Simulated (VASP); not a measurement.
# Bi2Te3 (Tellurobismuthite): cell size against the level of theory, part 2 of 3

Aim: relax Bi2Te3 (Tellurobismuthite) at several levels and hold each cell against experiment. LASPH is on for some levels and off for others; the table marks which. The start is a cell from a database of measured crystal structures.

VASP 6.6.1, plane waves and PAW; the level of theory is named at each step.

So far. Step 2 (Relaxation with LDA): It ends with a largest force of 0.006 eV/Å and a pressure of -0.03 GPa. The volume lies -3.1 % from that of the database's start, which holds the thermal and zero-point expansion of its experiment. LDA is known to overbind. The conventional cell has a = 4.362 and c = 29.873 Å.

## 3. Relaxation with PBEsol

This step: PBEsol; plane waves and PAW (Bi_d, Te) (VASP 6.6.1).

PBEsol restores the gradient expansion of exchange and is tuned for the cells of solids.

Input file INCAR:

```
SYSTEM = Bi2Te3
PREC = Accurate
ENCUT = 520
EDIFF = 1E-06
NELM = 100
ISMEAR = -1
SIGMA = 0.05
LREAL = .FALSE.
ALGO = Normal
GGA = PS
NBANDS = 30
LORBIT = 11
LWAVE = .FALSE.
LCHARG = .FALSE.
KPAR = 4
IBRION = 2
NSW = 60
ISIF = 3
EDIFFG = -0.01
```

Input file POSCAR:

```
Bi2Te3
1.0
   -4.3860000000      0.0000000000      0.0000000000
    2.1930000000     -3.7983874210      0.0000000000
    2.1930000000      1.2661291403     10.1656666667
Bi Te
2 3
Direct
    0.8000000000      0.4000000000      0.2000000000
    0.2000000000      0.6000000000      0.8000000000
    0.0000000000      0.0000000000      0.0000000000
    0.4190000000      0.2095000000      0.6285000000
    0.5810000000      0.7905000000      0.3715000000
```

Input file KPOINTS:

```
Automatic mesh
0
Gamma
7 7 7
0 0 0
```

PAW data sets: Bi_d and Te (PBE family, release 64).

Command:

```sh
> mpirun -np 4 vasp_std
```

Log:

```text
[banner, memory and clock lines left out]
running    4 mpi-ranks, on    1 nodes
 distrk:  each k-point on    1 cores,    4 groups
 distr:  one band on    1 cores,    1 groups

 POSCAR found type information on POSCAR BiTe
 POSCAR found :  2 types and       5 ions
 [... a notice as in an earlier step ...]

 LDA part: xc-table for (Slater+PW92), standard interpolation
 POSCAR, INCAR and KPOINTS ok, starting setup
 FFT: planning ... GRIDC
 FFT: planning ... GRID_SOFT
 FFT: planning ... GRID
 WAVECAR not read
 entering main loop
       N       E                     dE             d eps       ncg     rms          rms(c)
DAV:   1     0.433333600866E+03    0.43333E+03   -0.21774E+04  2640   0.154E+03
DAV:   2     0.270331876678E+02   -0.40630E+03   -0.39323E+03  2814   0.390E+02
DAV:   3    -0.185493141071E+02   -0.45583E+02   -0.43570E+02  3412   0.143E+02
DAV:   4    -0.204711249002E+02   -0.19218E+01   -0.19044E+01  3012   0.307E+01
DAV:   5    -0.205647419928E+02   -0.93617E-01   -0.93573E-01  3724   0.692E+00    0.781E+00
DAV:   6    -0.202928813166E+02    0.27186E+00   -0.42481E-01  3342   0.492E+00    0.582E+00
DAV:   7    -0.202933154050E+02   -0.43409E-03   -0.22172E-01  3246   0.218E+00    0.986E-01
DAV:   8    -0.202921261736E+02    0.11892E-02   -0.29117E-02  2964   0.105E+00    0.536E-01
DAV:   9    -0.202915763952E+02    0.54978E-03   -0.30672E-03  3016   0.391E-01    0.340E-01
DAV:  10    -0.202916908451E+02   -0.11445E-03   -0.94988E-04  2946   0.170E-01    0.726E-02
DAV:  11    -0.202917000993E+02   -0.92542E-05   -0.68326E-05  3190   0.554E-02    0.376E-02
DAV:  12    -0.202917022545E+02   -0.21552E-05   -0.19440E-05  2852   0.207E-02    0.239E-02
DAV:  13    -0.202917010160E+02    0.12384E-05   -0.42718E-06  2622   0.107E-02    0.731E-03
DAV:  14    -0.202917012027E+02   -0.18668E-06   -0.70742E-07  1620   0.548E-03
   1 F= -.20291701E+02 E0= -.20291576E+02  d E =-.202917E+02
 curvature:   0.00 expect dE= 0.000E+00 dE for cont linesearch  0.000E+00
 trial: gam= 0.00000 g(F)=  0.984E-03 g(S)=  0.115E-01 ort = 0.000E+00 (trialstep = 0.100E+01)
 search vector abs. value=  0.125E-01
 bond charge predicted
       N       E                     dE             d eps       ncg     rms          rms(c)
DAV:   1    -0.204184633870E+02   -0.12676E+00   -0.36561E+00  3364   0.206E+01    0.200E+00
DAV:   2    -0.203162994947E+02    0.10216E+00   -0.21343E-01  3292   0.534E+00    0.818E-01
DAV:   3    -0.202940977849E+02    0.22202E-01   -0.70268E-02  3358   0.280E+00    0.150E-01
DAV:   4    -0.202938368114E+02    0.26097E-03   -0.40369E-03  3974   0.501E-01    0.133E-01
DAV:   5    -0.202938598054E+02   -0.22994E-04   -0.23278E-04  3272   0.120E-01    0.788E-02
DAV:   6    -0.202938757758E+02   -0.15970E-04   -0.82875E-05  3780   0.650E-02    0.245E-02
DAV:   7    -0.202938763614E+02   -0.58559E-06   -0.51945E-06  3024   0.209E-02
   2 F= -.20293876E+02 E0= -.20293733E+02  d E =-.217516E-02
[...]
3 F= -.20295524E+02 E0= -.20295388E+02  d E =-.382301E-02
[...]
4 F= -.20295746E+02 E0= -.20295606E+02  d E =-.221804E-03
 trial-energy change:   -0.000222  1 .order   -0.000224   -0.000267   -0.000181
 step:   2.8627(harm=  2.8627)  dis= 0.00196  next Energy=   -20.295939 (dE=-0.415E-03)
 bond charge predicted
       N       E                     dE             d eps       ncg     rms          rms(c)
DAV:   1    -0.202977467839E+02   -0.20006E-02   -0.12683E-01  2700   0.205E+00    0.249E-01
DAV:   2    -0.202966099971E+02    0.11368E-02   -0.58894E-03  3312   0.698E-01    0.150E-01
DAV:   3    -0.202960511269E+02    0.55887E-03   -0.83065E-04  3528   0.231E-01    0.679E-02
DAV:   4    -0.202959320483E+02    0.11908E-03   -0.25845E-04  3444   0.166E-01    0.165E-02
DAV:   5    -0.202959344587E+02   -0.24105E-05   -0.67163E-05  3042   0.686E-02    0.954E-03
DAV:   6    -0.202959341234E+02    0.33531E-06   -0.31298E-06  2348   0.153E-02
   5 F= -.20295934E+02 E0= -.20295785E+02  d E =-.409912E-03
 curvature:  -1.46 expect dE=-0.105E-05 dE for cont linesearch -0.981E-07
 trial: gam=-0.01958 g(F)=  0.545E-07 g(S)=  0.663E-06 ort = 0.446E-05 (trialstep = 0.131E+01)
 search vector abs. value=  0.656E-06
 reached required accuracy - stopping structural energy minimisation
```

The job ended after 2.8 min (4 MPI ranks of Intel Xeon Platinum 8259CL at 2.50GHz (Skylake/Cascade Lake), shared host; peak memory 1.8 GiB).

From OUTCAR (step 3):

```text
The static configuration has the point symmetry D_3d.

 Found     44 irreducible k-points:

   NELECT =      48.0000    total number of electrons

 E-fermi :   6.2881

 k-point     1 :       0.0000    0.0000    0.0000
  band No.  band energies     occupation
    ...
     20       4.4390      2.00000
     21       4.4390      2.00000
     22       5.2940      2.00000
     23       5.2940      2.00000
     24       6.1862      1.76928
     25       6.3834      0.25857
     26       6.7940      0.00008
     27       6.7940      0.00008
     28       8.0990      0.00000
     29       8.3044      0.00000
    ...

 k-point     2 :       0.1429    0.0000    0.0000
  band No.  band energies     occupation
    ...
     20       4.5479      2.00000
     21       4.6168      2.00000
     22       5.0328      2.00000
     23       5.3069      2.00000
     24       5.7295      1.99997
     25       7.1568      0.00000
     26       7.3476      0.00000
     27       7.3617      0.00000
     28       8.2245      0.00000
     29       8.4147      0.00000
    ...

  Total        0.0053665      0.0053665      0.0033290     -0.0000000     -0.0000000      0.0000000
  in kB        0.0512841      0.0512841      0.0318132     -0.0000000     -0.0000000      0.0000000
  external PRESSURE =       0.0447938 kB  Pullay stress =       0.0000000 kB

  energy-cutoff  :      520.00
  volume of cell :      167.66
      direct lattice vectors                 reciprocal lattice vectors
    -4.382285870 -0.000000000  0.000000000    -0.228191412 -0.131746373  0.066133886
     2.191142935 -3.795170890 -0.000000000     0.000000000 -0.263492746  0.033066943
     2.191142935  1.265056963 10.080560939     0.000000000 -0.000000000  0.099200829

 POSITION                                       TOTAL-FORCE (eV/Angst)
 -----------------------------------------------------------------------------------
     -2.19114     -1.26506      2.01512         0.000000      0.000000     -0.000645
      2.19114     -1.26506      8.06544        -0.000000     -0.000000      0.000645
     -4.38229     -0.00000      0.00000         0.000000      0.000000      0.000000
      0.00000     -0.00000      6.33928        -0.000000      0.000000     -0.000387
     -0.00000     -2.53011      3.74128         0.000000     -0.000000      0.000387
 -----------------------------------------------------------------------------------
    total drift:                                0.000000     -0.000000     -0.000000

  FREE ENERGIE OF THE ION-ELECTRON SYSTEM (eV)
  ---------------------------------------------------
  free  energy   TOTEN  =       -20.2959341234 eV

  energy  without entropy=      -20.2956354992  energy(sigma->0) =      -20.29578481

 total charge
# of ion       s       p       d       tot
------------------------------------------
    1        1.591   1.142   9.947  12.681
    2        1.591   1.142   9.947  12.681
    3        1.387   1.964   0.024   3.376
    4        1.408   1.901   0.026   3.335
    5        1.408   1.901   0.026   3.335
--------------------------------------------------
tot          7.385   8.051  19.971  35.407

[... 8 parts as in an earlier step ...]

[... 5 further parts left out ...]
```

CONTCAR:

```
Bi2Te3
   1.00000000000000
    -4.3822858697479150   -0.0000000000000001    0.0000000000000000
     2.1911429348739575   -3.7951708898487264   -0.0000000000001042
     2.1911429348739575    1.2650569632498829   10.0805609391376123
  Bi              Te
     2     3
Direct
     0.7999342616033294    0.3999671308016647    0.1999013924050011
     0.2000657383966707    0.6000328691983353    0.8000986075949990
     1.0000000000000000    0.0000000000000000    0.0000000000000000
     0.4192413298618116    0.2096206649309058    0.6288619947927245
     0.5807586701381884    0.7903793350690942    0.3711380052072755
```

The PAW data sets were made with PBE, which is usual practice but a small mismatch for other functionals.

Step by step:

```csv
step,energy less that of the first step (eV),largest force (eV/Å),pressure (GPa),volume (Å³)
1,0.0000,0.0954,-0.58,169.36
2,-0.0022,0.0573,0.44,166.38
3,-0.0038,0.0150,0.02,167.54
4,-0.0040,0.0106,0.02,167.58
5,-0.0042,0.0006,0.00,167.66
```

```csv
"conventional cell, symmetrised",before,after,change
a (Å),4.386,4.382,-0.1 %
b (Å),4.386,4.382,-0.1 %
c (Å),30.497,30.242,-0.8 %
volume (Å³/atom),33.87,33.53,-1.0 %
```

Final coordinates:

```xyz
5
Lattice="-4.3823 0.0000 0.0000 2.1911 -3.7952 0.0000 2.1911 1.2651 10.0806" Properties=species:S:1:pos:R:3 pbc="T T T"
Bi   -2.1911   -1.2651    2.0151
Bi    2.1911   -1.2651    8.0654
Te    0.0000    0.0000    0.0000
Te    0.0000    0.0000    6.3393
Te    0.0000   -2.5301    3.7413
```

This step gave:

* free energy (TOTEN): -20.30 eV
* energy at zero smearing: -20.30 eV
* Fermi energy: 6.288 eV
* pressure: 0.004479 GPa
* SCF cycles over all ionic steps: 40
* gap on the k-mesh: 0.1972 eV
* least direct gap on the k-mesh: 0.1972 eV

It ends at 33.53 Å³/atom, -1.0 % from the start, with 0.00 GPa left. The conventional cell has a = 4.382 and c = 30.242 Å.

## 4. Relaxation with PBE

This step: PBE; plane waves and PAW (Bi_d, Te) (VASP 6.6.1).

PBE, the usual starting point, adds the gradient of the density.

INCAR: that of step 3 with these lines changed.

```diff
@@ -9,3 +9,3 @@
 ALGO = Normal
-GGA = PS
+GGA = PE
 NBANDS = 30
```

POSCAR is that of step 3.

KPOINTS is that of step 3.

Command:

```sh
> mpirun -np 4 vasp_std
```

Log:

```text
[banner, memory and clock lines left out]
running    4 mpi-ranks, on    1 nodes
[...]
LDA part: xc-table for (Slater+PW92), standard interpolation
 POSCAR, INCAR and KPOINTS ok, starting setup
[...]
entering main loop
       N       E                     dE             d eps       ncg     rms          rms(c)
DAV:   1     0.435769822730E+03    0.43577E+03   -0.21804E+04  2640   0.154E+03
DAV:   2     0.290571531764E+02   -0.40671E+03   -0.39359E+03  2814   0.390E+02
DAV:   3    -0.165819412123E+02   -0.45639E+02   -0.43604E+02  3404   0.143E+02
DAV:   4    -0.185094043917E+02   -0.19275E+01   -0.19106E+01  3006   0.308E+01
[...]
DAV:  12    -0.183343776135E+02   -0.57622E-05   -0.11065E-05  2590   0.176E-02    0.187E-02
DAV:  13    -0.183343795523E+02   -0.19388E-05   -0.51410E-06  2538   0.119E-02    0.362E-03
DAV:  14    -0.183343795716E+02   -0.19243E-07   -0.37255E-07  1638   0.513E-03
   1 F= -.18334380E+02 E0= -.18334290E+02  d E =-.183344E+02
[... from here on, the cycles between the ionic steps are left out ...]
   2 F= -.18361978E+02 E0= -.18361897E+02  d E =-.275981E-01
   3 F= -.18371472E+02 E0= -.18371389E+02  d E =-.370922E-01
   4 F= -.18377001E+02 E0= -.18376908E+02  d E =-.552953E-02
   5 F= -.18380599E+02 E0= -.18380482E+02  d E =-.912728E-02
   6 F= -.18380622E+02 E0= -.18380508E+02  d E =-.915064E-02
   7 F= -.18382438E+02 E0= -.18382327E+02  d E =-.181594E-02
   8 F= -.18387002E+02 E0= -.18386902E+02  d E =-.637970E-02
   9 F= -.18392463E+02 E0= -.18392384E+02  d E =-.118409E-01
  10 F= -.18390584E+02 E0= -.18390536E+02  d E =-.996133E-02
  11 F= -.18393556E+02 E0= -.18393491E+02  d E =-.129331E-01
  12 F= -.18394896E+02 E0= -.18394842E+02  d E =-.134091E-02
  13 F= -.18394896E+02 E0= -.18394841E+02  d E =-.134032E-02
  14 F= -.18395909E+02 E0= -.18395862E+02  d E =-.101347E-02
  15 F= -.18396213E+02 E0= -.18396170E+02  d E =-.131734E-02
[...]
reached required accuracy - stopping structural energy minimisation
```

The job ended after 8 min (4 MPI ranks; peak memory 1.8 GiB).

Parts of OUTCAR (step 4):

```text
  Total       -0.0206980     -0.0206980      0.0251670      0.0000000     -0.0000000      0.0000000
  in kB       -0.1828569     -0.1828569      0.2223385      0.0000000     -0.0000000      0.0000000
  external PRESSURE =      -0.0477918 kB  Pullay stress =       0.0000000 kB

 POSITION                                       TOTAL-FORCE (eV/Angst)
 -----------------------------------------------------------------------------------
     -2.22573     -1.28503      2.05077        -0.000000      0.000000     -0.001808
      2.22573     -1.28503      8.51717        -0.000000     -0.000000      0.001808
      0.00000     -0.00000      0.00000         0.000000     -0.000000      0.000000
      0.00000     -0.00000      6.79541         0.000000     -0.000000      0.004511
     -0.00000     -2.57006      3.77253        -0.000000      0.000000     -0.004511
 -----------------------------------------------------------------------------------
    total drift:                               -0.000000      0.000000      0.000000

  FREE ENERGIE OF THE ION-ELECTRON SYSTEM (eV)
  ---------------------------------------------------
  free  energy   TOTEN  =       -18.3962132292 eV

  energy  without entropy=      -18.3961266721  energy(sigma->0) =      -18.39616995

[... 2 parts as in an earlier step ...]

[... 2 further parts left out ...]
[key lines of the parts left out:]
E-fermi :   5.4409
```

The bonds form layers, held to each other by dispersion, which PBE lacks, so the spacing between them is unreliable.

Step by step:

```csv
step,energy less that of the first step (eV),largest force (eV/Å),pressure (GPa),volume (Å³)
1,0.0000,0.0277,1.89,169.36
2,-0.0276,0.3450,-0.89,179.34
3,-0.0371,0.2420,0.00,175.86
4,-0.0426,0.1732,-0.01,176.35
5,-0.0462,0.1156,0.02,177.25
6,-0.0462,0.1036,0.00,177.18
7,-0.0481,0.0940,0.04,177.34
8,-0.0526,0.0648,0.06,177.82
9,-0.0581,0.0107,0.13,178.78
10,-0.0562,0.1171,0.35,180.70
11,-0.0592,0.0456,0.21,179.55
12,-0.0605,0.0605,-0.11,181.18
13,-0.0605,0.0581,-0.11,181.11
14,-0.0615,0.0232,-0.04,181.26
15,-0.0618,0.0045,0.00,181.35
```

```csv
"conventional cell, symmetrised",before,after,change
a (Å),4.386,4.451,+1.5 %
b (Å),4.386,4.451,+1.5 %
c (Å),30.497,31.704,+4.0 %
volume (Å³/atom),33.87,36.27,+7.1 %
```

The atoms that moved most (Å, as changes of fractional coordinates times the final cell):

```csv
atom,dx,dy,dz,length
Te5,0.000,0.000,-0.153,0.153
Te4,0.000,0.000,0.153,0.153
Bi1,0.000,0.000,-0.063,0.063
Bi2,0.000,0.000,0.063,0.063
```

Final coordinates:

```cif
data_structure
_symmetry_space_group_name_H-M 'P 1'
_symmetry_Int_Tables_number 1
_cell_length_a 4.4515
_cell_length_b 4.4515
_cell_length_c 10.8760
_cell_angle_alpha 90.000
_cell_angle_beta 101.809
_cell_angle_gamma 120.000
_cell_volume 181.35
loop_
_atom_site_label
_atom_site_type_symbol
_atom_site_fract_x
_atom_site_fract_y
_atom_site_fract_z
_atom_site_occupancy
Bi1 Bi 0.79604 0.39802 0.19406 1
Bi2 Bi 0.20396 0.60198 0.80594 1
Te3 Te 0.00000 0.00000 0.00000 1
Te4 Te 0.42868 0.21434 0.64302 1
Te5 Te 0.57132 0.78566 0.35698 1
```

It ends at 36.27 Å³/atom, +7.1 % from the start, with 0.00 GPa left. The conventional cell has a = 4.451 and c = 31.704 Å.

## 5. Relaxation with r2SCAN

This step: r2SCAN; plane waves and PAW (Bi_d, Te) (VASP 6.6.1).

r2SCAN adds the kinetic-energy density, costs more than a GGA and is run with LASPH.

INCAR: that of step 4 with these lines changed.

```diff
@@ -9,3 +9,4 @@
 ALGO = Normal
-GGA = PE
+METAGGA = R2SCAN
+LASPH = .TRUE.
 NBANDS = 30
```

POSCAR is that of step 4.

KPOINTS is that of step 4.

Command:

```sh
> mpirun -np 4 vasp_std
```

Log:

```text
[banner, memory and clock lines left out]
running    4 mpi-ranks, on    1 nodes
[...]
[... a notice as in an earlier step ...]

 LDA part: xc-table for (None), standard interpolation
 POSCAR, INCAR and KPOINTS ok, starting setup
[...]
entering main loop
       N       E                     dE             d eps       ncg     rms          rms(c)
DAV:   1     0.263884567597E+03    0.26388E+03   -0.22379E+04  2640   0.159E+03
DAV:   2    -0.155348323667E+03   -0.41923E+03   -0.40578E+03  2806   0.401E+02
DAV:   3    -0.202374805744E+03   -0.47026E+02   -0.44943E+02  3418   0.148E+02
DAV:   4    -0.204375036461E+03   -0.20002E+01   -0.19824E+01  3084   0.319E+01
[...]
DAV:  12    -0.194519732056E+03   -0.56947E-05   -0.30153E-05  2934   0.353E-02    0.271E-02
DAV:  13    -0.194519741830E+03   -0.97741E-05   -0.23585E-05  2756   0.316E-02    0.151E-02
DAV:  14    -0.194519742035E+03   -0.20530E-06   -0.14057E-06  1898   0.791E-03
   1 F= -.19451974E+03 E0= -.19451972E+03  d E =-.194520E+03
[... from here on, the cycles between the ionic steps are left out ...]
   2 F= -.19454326E+03 E0= -.19454325E+03  d E =-.235195E-01
   3 F= -.19454455E+03 E0= -.19454453E+03  d E =-.248050E-01
   4 F= -.19455713E+03 E0= -.19455711E+03  d E =-.125832E-01
   5 F= -.19456224E+03 E0= -.19456222E+03  d E =-.176936E-01
   6 F= -.19456854E+03 E0= -.19456852E+03  d E =-.629776E-02
   7 F= -.19458071E+03 E0= -.19458070E+03  d E =-.184661E-01
   8 F= -.19458133E+03 E0= -.19458132E+03  d E =-.190859E-01
   9 F= -.19458455E+03 E0= -.19458455E+03  d E =-.223115E-01
  10 F= -.19458753E+03 E0= -.19458752E+03  d E =-.297462E-02
  11 F= -.19459430E+03 E0= -.19459429E+03  d E =-.974370E-02
  12 F= -.19459769E+03 E0= -.19459768E+03  d E =-.131329E-01
  13 F= -.19459813E+03 E0= -.19459813E+03  d E =-.135828E-01
  14 F= -.19459865E+03 E0= -.19459864E+03  d E =-.512363E-03
[...]
trial-energy change:   -0.000512  1 .order   -0.000519   -0.000580   -0.000459
 step:   1.1926(harm=  1.4280)  dis= 0.01111  next Energy=  -194.599524 (dE=-0.139E-02)
[...]
N       E                     dE             d eps       ncg     rms          rms(c)
DAV:   1    -0.194595354751E+03    0.32927E-02   -0.11410E+00  3000   0.553E+00    0.303E-01
 hard stop encountered!  aborting job ...
|                                                                             |
|           W    W    AA    RRRRR   N    N  II  N    N   GGGG   !!!           |
|           W    W   A  A   R    R  NN   N  II  NN   N  G    G  !!!           |
|           W    W  A    A  R    R  N N  N  II  N N  N  G       !!!           |
|           W WW W  AAAAAA  RRRRR   N  N N  II  N  N N  G  GGG   !            |
|           WW  WW  A    A  R   R   N   NN  II  N   NN  G    G                |
|           W    W  A    A  R    R  N    N  II  N    N   GGGG   !!!           |
|                                                                             |
|     The electronic self-consistency was not achieved in the given           |
|     number of steps (NELM). The forces and other quantities evaluated       |
|     might not be reliable so examine the results carefully. If you find     |
|     spurious results, we suggest increasing NELM, if you were close to      |
|     convergence or switching to a different ALGO or adjusting the           |
|     density mixing parameters otherwise.                                    |
|                                                                             |

 soft stop encountered!  aborting job ...
```

Elapsed: 31 min, on 4 MPI ranks.

The run was stopped at its time limit, by a STOPCAR file.

By then 14 ionic steps had been finished.

More ranks or a longer limit would be the way on, or going on from the last geometry.

(Continued in part 3 of 3.)

[Lines on the potential files, build, host, timing and source positions are cut from VASP's logs without a mark.]

[Logs are printed without paths, hosts, clocks, repeated set-up lines and the standing remarks that a program may print on its own settings, such as how far it seeks lower states.]

[Hosts, paths, dates, database ids (printed as entryN), source tags and the programs' standing remarks are cut or masked in the printed files.]

[A measured line is paired with the nearest computed mode of its activity, which favours agreement.]

[In band tables of VASP the shares of atoms and orbitals are scaled to a sum of 1 inside the atoms' spheres.]
